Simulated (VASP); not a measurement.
# ScCu3 (Fm-3m) in VASP: further runs, part 2 of 2

VASP 6.6.1. Earlier steps stand in the parts before.

## 5. Single point, PBEsol

INCAR

```
SYSTEM = ScCu3
  PREC = Accurate
  ENCUT = 600
  EDIFF = 1E-6
  ISMEAR = -1
  SIGMA = 0.1
  LREAL = .False.
  LASPH = .True.
  NELM = 120
  ALGO = Normal
  ISIF = 2
  LWAVE = .False.
  LCHARG = .True.
  GGA = PS
  LELF = .True.
  LVHAR = .True.
  NBANDS = 30
  GGA_COMPAT = .False.
```

KPOINTS

```
regular mesh
0
Gamma
  5 5 5
  0 0 0
```

POSCAR

```
ScCu3
1.0
    0.0000000000      3.0334725000      3.0334725000
    3.0334725000      0.0000000000      3.0334725000
    3.0334725000      3.0334725000      0.0000000000
Sc Cu
1 3
Direct
    0.0000000000      0.0000000000      0.0000000000
    0.5000000000      0.5000000000      0.5000000000
    0.2500000000      0.2500000000      0.2500000000
    0.7500000000      0.7500000000      0.7500000000
```

Started as:

```console
cat potpaw_PBE.64/Sc_sv/POTCAR potpaw_PBE.64/Cu/POTCAR > POTCAR
mpirun -np 1 vasp_std > vasp.out
```

Run time: 41 s. Hardware: 1 thread of Intel Xeon Platinum 8259CL at 2.50GHz (Skylake/Cascade Lake), shared host; peak memory 0.21 GiB.

Results (log left out):

* Free energy: -20.1277 eV
* Pressure: -1.8 GPa
* Band gap on the k mesh: zero (bands 22 and 23 overlap by 1.08 eV)

Levels at points of the mesh, in eV from the Fermi level:
```csv
k point,band 17,band 18,band 19,band 20,band 21,band 22,band 23,band 24,band 25,band 26
"(0.00, 0.00, 0.00)",-2.47,-2.47,-2.34,-2.34,0.67,0.67,0.67,2.59,2.59,5.13
```

Caveat: the PAW data sets were made with another functional, which shifts forces and pressure a little.

## 6. Single point, PBEsol

INCAR

```
SYSTEM = ScCu3
PREC = Accurate
ENCUT = 600
EDIFF = 1E-6
ISMEAR = -1
SIGMA = 0.1
LREAL = .FALSE.
LASPH = .TRUE.
NELM = 120
ALGO = Normal
ISIF = 2
LWAVE = .FALSE.
LCHARG = .FALSE.
GGA = PS
NBANDS = 30
GGA_COMPAT = .FALSE.
```

KPOINTS

```
Automatic mesh
0
G
  6 6 6
  0 0 0
```

POSCAR is that of step 5.

Potentials or basis: VASP PAW PBE potentials, release 64 (Sc_sv, Cu).

Started as:

```console
cat potpaw_PBE.64/Sc_sv/POTCAR potpaw_PBE.64/Cu/POTCAR > POTCAR
mpirun -np 1 vasp_std > vasp.out
```

Wall time 48 s (1 thread of Intel Xeon Platinum 8259CL at 2.50GHz (Skylake/Cascade Lake), shared host); peak memory 0.21 GiB.

It converged, with:

```yaml
Free_energy: -20.1407 eV
Pressure: -2.0 GPa
Band_gap_on_the_k_mesh: zero (bands 22 and 23 overlap by 1.75 eV)
```

Levels at points of the mesh, in eV from the Fermi level:
| k point | band 20 | band 21 | band 22 | band 23 | band 24 | band 25 |
| --- | --- | --- | --- | --- | --- | --- |
| (0.00, 0.00, 0.00) | -2.32 | 0.69 | 0.69 | 0.69 | 2.61 | 2.61 |
| (0.50, 0.00, 0.00) | -2.23 | -1.86 | 0.31 | 0.31 | 2.39 | 2.43 |
| (0.50, 0.50, 0.00) | -1.96 | -1.79 | -0.09 | -0.06 | -0.06 | 2.47 |

Caveat: the PAW data sets were made with another functional, which shifts forces and pressure a little.

## 7. Single point, PBEsol

INCAR

```
ALGO = Normal
EDIFF = 1E-6
ENCUT = 600
GGA = PS
GGA_COMPAT = F
ISIF = 2
ISMEAR = -1
LASPH = T
LCHARG = T
LELF = T
LREAL = F
LVHAR = T
LWAVE = F
NBANDS = 30
NELM = 120
PREC = Accurate
SIGMA = 0.1
```

KPOINTS

```
k-points
0
Gamma
  8 8 8
```

POSCAR is that of step 6.

Potentials or basis: VASP PAW PBE potentials, release 64 (Sc_sv, Cu).

Started as:

```console
cat potpaw_PBE.64/Sc_sv/POTCAR potpaw_PBE.64/Cu/POTCAR > POTCAR
mpirun -np 1 vasp_std > vasp.out
```

OUTCAR:

```text
EDIFF = 1E-6
   ENCUT = 600
   GGA = PS
   ISIF = 2
   ISMEAR = -1
   LASPH = T
   LREAL = F
   NELM = 120
   PREC = Accurate

 ion  position               nearest neighbor table
   1  0.000  0.000  0.000-   4 2.63   4 2.63   4 2.63   3 2.63   4 2.63   3 2.63   3 2.63   3 2.63
                             2 3.03   2 3.03   2 3.03   2 3.03   2 3.03   2 3.03
   2  0.500  0.500  0.500-   3 2.63   3 2.63   3 2.63   3 2.63   4 2.63   4 2.63   4 2.63   4 2.63
                             1 3.03   1 3.03   1 3.03   1 3.03   1 3.03   1 3.03
   3  0.250  0.250  0.250-   1 2.63   1 2.63   1 2.63   1 2.63   2 2.63   2 2.63   2 2.63   2 2.63

   4  0.750  0.750  0.750-   2 2.63   2 2.63   2 2.63   1 2.63   2 2.63   1 2.63   1 2.63   1 2.63

  LATTYP: Found a face centered cubic cell.
 ALAT       =     6.0669450000

  Lattice vectors:

 A1 = (   0.0000000000,   3.0334725000,   3.0334725000)
 A2 = (   3.0334725000,   0.0000000000,   3.0334725000)
 A3 = (   3.0334725000,   3.0334725000,   0.0000000000)

Analysis of symmetry for initial positions (statically):
=====================================================================
 Subroutine PRICEL returns:
 Original cell was already a primitive cell.

 Routine SETGRP: Setting up the symmetry group for a
 face centered cubic supercell.

 Subroutine GETGRP returns: Found 48 space group operations
 (whereof 48 operations were pure point group operations)
 out of a pool of 48 trial point group operations.

The static configuration has the point symmetry O_h .

Analysis of symmetry for dynamics (positions and initial velocities):
=====================================================================
 Subroutine PRICEL returns:
 Original cell was already a primitive cell.

 Routine SETGRP: Setting up the symmetry group for a
 face centered cubic supercell.

 Subroutine GETGRP returns: Found 48 space group operations
 (whereof 48 operations were pure point group operations)
 out of a pool of 48 trial point group operations.

The dynamic configuration has the point symmetry O_h .

 Subroutine INISYM returns: Found 48 space group operations
 (whereof 48 operations are pure point group operations),
 and found     1 'primitive' translations

----------------------------------------------------------------------------------------

                                     Primitive cell

  volume of cell :      55.8278

  direct lattice vectors                    reciprocal lattice vectors
     0.000000000  3.033472500  3.033472500    -0.164827603  0.164827603  0.164827603
     3.033472500  0.000000000  3.033472500     0.164827603 -0.164827603  0.164827603
     3.033472500  3.033472500  0.000000000     0.164827603  0.164827603 -0.164827603

  length of vectors
     4.289977951  4.289977951  4.289977951     0.285489782  0.285489782  0.285489782

  position of ions in fractional coordinates (direct lattice)
     0.000000000  0.000000000  0.000000000
     0.500000000  0.500000000  0.500000000
     0.250000000  0.250000000  0.250000000
     0.750000000  0.750000000  0.750000000

  ion indices of the primitive-cell ions
   primitive index   ion index
                 1           1
                 2           2
                 3           3
                 4           4

[... 24 lines left out ...]
 Found     29 irreducible k-points:

 Following reciprocal coordinates:
            Coordinates               Weight
  0.000000  0.000000  0.000000      1.000000
  0.125000  0.000000  0.000000      8.000000
  0.250000  0.000000  0.000000      8.000000
  0.375000  0.000000  0.000000      8.000000
  0.500000  0.000000  0.000000      4.000000
  0.125000  0.125000  0.000000      6.000000
[... 16 lines left out ...]
  0.500000  0.250000  0.125000     48.000000
 -0.375000  0.250000  0.125000     24.000000
 [... further k-points ...]
   k-points           NKPTS =     29   k-points in BZ     NKDIM =     29   number of bands    NBANDS=     30
   number of dos      NEDOS =    301   number of ions     NIONS =      4
   total plane-waves  NPLWV =  46656
   dimension x,y,z NGX =    36 NGY =   36 NGZ =   36
   dimension x,y,z NGXF=    72 NGYF=   72 NGZF=   72
   ions per type =               1   3
   NGX,Y,Z   is equivalent  to a cutoff of  13.95, 13.95, 13.95 a.u.
   NGXF,Y,Z  is equivalent  to a cutoff of  27.90, 27.90, 27.90 a.u.
 SYSTEM =  unknown system
   PREC   = accura    normal or accurate (medium, high low for compatibility)
   ISTART =      0    job   : 0-new  1-cont  2-samecut
   ICHARG =      2    charge: 1-file 2-atom 10-const
   ISPIN  =      1    spin polarized calculation?
   LNONCOLLINEAR =      F non collinear calculations
   LSORBIT =      F    spin-orbit coupling
   LASPH  =      T    aspherical Exc in radial PAW
   ENCUT  =  600.0 eV  44.10 Ry    6.64 a.u.   8.57  8.57  8.57*2*pi/ulx,y,z
   NELM   =    120;   NELMIN=  2; NELMDL= -5     # of ELM steps
   EDIFF  = 0.1E-05   stopping-criterion for ELM
   LREAL  =      F    real-space projection
   EDIFFG = 0.1E-04   stopping-criterion for IOM
   NSW    =      0    number of steps for IOM
   IBRION =     -1    ionic relax: 0-MD 1-quasi-New 2-CG
   NFREE  =      0    steps in history (QN), initial steepest desc. (CG)
   ISIF   =      2    stress and relaxation
   ISYM   =      2    0-nonsym 1-usesym 2-fastsym
   POTIM  = 0.5000    time-step for ionic-motion
   TEBEG  =    0.0;   TEEND  =   0.0 temperature during run
   PSTRESS=    0.0 pullay stress
   NELECT =      44.0000    total number of electrons
   NUPDOWN=      -1.0000    fix difference up-down
   EMIN   =  10.00;   EMAX   =-10.00  energy-range for DOS
   EFERMI =   0.00;   METHOD = LEGACY
   ISMEAR =    -1;   SIGMA  =   0.10  broadening in eV -4-tet -1-fermi 0-gaus
   EFERMI_NEDOS =   21; number of points for ismear=-14 and -15
   IALGO  =     38    algorithm
   IMIX   =      4    mixing-type and parameters
     AMIX     =   0.40;   BMIX     =  1.00
     AMIX_MAG =   1.60;   BMIX_MAG =  1.00
  volume/ion in A,a.u.               =      13.96        94.19
  Fermi-wavevector in a.u.,A,eV,Ry     =   1.512199  2.857642 31.113073  2.286746
  Thomas-Fermi vector in A             =   2.622155
   LORBIT       =      0    0 simple, 1 ext, 2 COOP (PROOUT), +10 PAW based schemes
   GGA     = PS    functional components
   LHFCALC =     F    Hartree Fock is set to
   AEXX    =    0.0000 exact exchange contribution
   IVDW    =     0    specifies the selected vdW correction
   LEPSILON=     F    determine dielectric tensor
   LRPA    =     F    only Hartree local field effects (RPA)
 non-spin polarized calculation
  energy-cutoff  :      600.00
  volume of cell :       55.83
 maximum number of plane-waves:      1892
 NGX is ok and might be reduce to    36
   NGX = 17   NGY = 17   NGZ = 17

 number of electron      44.0000023 magnetization

 Free energy of the ion-electron system (eV)
  ---------------------------------------------------
  ext. energy  EPLUGINS =         0.00000000
  ---------------------------------------------------
  free energy    TOTEN  =       -20.14315889 eV

  energy without entropy =      -20.05694179  energy(sigma->0) =      -20.10005034

 E-fermi :   6.4567     XC(G=0): -12.1679

 val. band max:        6.4562057309   @ k =   0.3750   0.2500   0.0000
 cond. band min:       6.4584809189   @ k =   0.3750   0.2500   0.0000
 fundamental gap:      0.0022751880
 Fermi energy:         6.4567203227

 k-point     1 :       0.0000    0.0000    0.0000
  band No.  band energies     occupation
      1     -42.6064      2.00000
      2     -21.3680      2.00000
      3     -21.3680      2.00000
      4     -21.3680      2.00000
      5      -1.7166      2.00000
      6       2.1610      2.00000
[... 781 lines left out ...]
     29      12.5797      0.00000
     30      14.5138      0.00000

 [... further k-points ...]

------------------------ aborting loop because EDIFF is reached ----------------------------------------

  FORCE on cell =-STRESS in cart. coord.  units (eV):
  Direction    XX          YY          ZZ          XY          YZ          ZX
  --------------------------------------------------------------------------------------
  -------------------------------------------------------------------------------------
  Total       -0.6455731     -0.6455731     -0.6455731      0.0000000     -0.0000000      0.0000000
  in kB      -18.5270298    -18.5270298    -18.5270298      0.0000000     -0.0000000      0.0000000
  external PRESSURE =     -18.5270298 kB  Pullay stress =       0.0000000 kB

 VOLUME and BASIS-vectors are now :
 -----------------------------------------------------------------------------
  energy-cutoff  :      600.00
  volume of cell :       55.83
      direct lattice vectors                 reciprocal lattice vectors
     0.000000000  3.033472500  3.033472500    -0.164827603  0.164827603  0.164827603
     3.033472500  0.000000000  3.033472500     0.164827603 -0.164827603  0.164827603
     3.033472500  3.033472500  0.000000000     0.164827603  0.164827603 -0.164827603

 POSITION                                       TOTAL-FORCE (eV/Angst)
 -----------------------------------------------------------------------------------
      0.00000      0.00000      0.00000        -0.000000      0.000000      0.000000
      3.03347      3.03347      3.03347        -0.000000      0.000000      0.000000
      1.51674      1.51674      1.51674        -0.000000     -0.000000     -0.000000
      4.55021      4.55021      4.55021         0.000000      0.000000      0.000000
 -----------------------------------------------------------------------------------
    total drift:                                0.000000      0.000000      0.000000

  FREE ENERGIE OF THE ION-ELECTRON SYSTEM (eV)
  ---------------------------------------------------
  free  energy   TOTEN  =       -20.1431588857 eV

  energy  without entropy=      -20.0569417882  energy(sigma->0) =      -20.10005034
```

stdout:

```text
POSCAR found type information on POSCAR ScCu
 POSCAR found :  2 types and       4 ions
 scaLAPACK will be used
 -----------------------------------------------------------------------------
|                                                                             |
|                                                                             |
|     You enforced a specific xc type in the INCAR file but a different       |
|     I HOPE YOU KNOW WHAT YOU ARE DOING!                                     |
|                                                                             |
 -----------------------------------------------------------------------------

 LDA part: xc-table for (Slater+PW92), standard interpolation
 POSCAR, INCAR and KPOINTS ok, starting setup
 FFT: planning ... GRIDC
 FFT: planning ... GRID_SOFT
 FFT: planning ... GRID
 WAVECAR not read
 entering main loop
```

It took 83 s on 1 thread of Intel Xeon Platinum 8259CL at 2.50GHz (Skylake/Cascade Lake), shared host; peak memory 0.23 GiB.

What came out:

| Property | Result |
| --- | --- |
| Free energy | -20.1432 eV |
| Pressure | -1.9 GPa |
| Band gap on the k mesh | zero (bands 22 and 23 overlap by 2.09 eV) |

Caveat: the PAW data sets were made with another functional, which shifts forces and pressure a little.

## 8. Summary

```csv
k mesh,gap on the mesh (eV),pressure (GPa)
2 × 2 × 2,none,0.2
3 × 3 × 3,none,-1.5
4 × 4 × 4,none,-1.7
5 × 5 × 5,none,-1.8
6 × 6 × 6,none,-2.0
8 × 8 × 8,none,-1.9
```

Alike in all rows: task single point; level PBEsol; potentials or basis VASP PAW PBE potentials, release 64 (Sc_sv, Cu); no spin polarisation; cell as given; cutoff (eV) 600; smearing fermi-dirac 0.1 eV.

Caveats: some runs use coarse meshes; the PAW data sets were made with another functional, which shifts forces and pressure a little.

Total energies depend on the potentials used, so only differences within one code and one set of settings carry meaning.
